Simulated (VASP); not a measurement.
# NbB2: relaxation of shape and atoms at fixed volume with PBEsol

Crystal: NbB2.

```
CELL_PARAMETERS angstrom
3.19071 0.00000 0.00000
-1.59535 2.76323 0.00000
0.00000 0.00000 3.40517
ATOMIC_POSITIONS crystal
Nb 0.00000 0.00000 0.00000
B 0.33333 0.66667 0.50000
B 0.66667 0.33333 0.50000
```

```
Program                : VASP 6.6.1
Task                   : relaxation of shape and atoms at fixed volume
Functional             : PBEsol
Potentials or basis    : VASP PAW PBE potentials, release 64 (Nb_sv, B)
Cutoff                 : 600 eV
k mesh                 : 18 × 18 × 12
Occupations            : gaussian, width 0.1 eV
Spin                   : no spin polarisation
Dipole correction      : no
Further INCAR settings : ALGO = Normal; EDIFF = 1e-06; IBRION = 2; EDIFFG = -0.01; NSW = 50; ISIF = 4
```

- Energy gained by relaxing: 0.1 meV/atom
- Ionic steps: 3
- Pressure after relaxing: -23.8 GPa
- Band gap on the k mesh: none (metal or under the smearing width)

The path:
```
step  energy change (eV)  largest force (eV/Å)  pressure (GPa)  volume (Å³)
   1              0.0000                0.0000          -23.85        30.02
   2             -0.0002                0.0000          -23.85        30.02
   3             -0.0002                0.0000          -23.81        30.02
```

Final structure:
```
Nb B
1.0
     3.18679    0.00000    0.00000
    -1.59339    2.75984    0.00000
     0.00000    0.00000    3.41355
Nb B
1 2
Direct
  0.00000 0.00000 0.00000
  0.33333 0.66667 0.50000
  0.66667 0.33333 0.50000
```

Levels at points of the mesh, in eV from the Fermi level:
| k point | band 7 | band 8 | band 9 | band 10 | band 11 | band 12 |
| --- | --- | --- | --- | --- | --- | --- |
| (0.00, 0.00, 0.00) | -3.98 | -3.94 | -3.06 | 1.06 | 1.06 | 2.81 |
| (0.50, 0.00, 0.00) | -4.81 | -4.08 | -4.01 | 0.24 | 1.67 | 2.26 |
| (0.00, 0.00, 0.50) | -1.80 | -1.80 | -1.62 | -1.62 | -1.07 | -1.07 |
| (0.50, 0.00, 0.50) | -5.80 | -5.37 | -3.41 | 1.82 | 2.58 | 3.21 |

It took 81 s on 1 thread of Intel(R) Xeon(R) 6975P-C (Granite Rapids) (shared host), peak memory 0.26 GiB.

Caveat: the PAW data sets were made with another functional, which shifts forces and pressure a little.
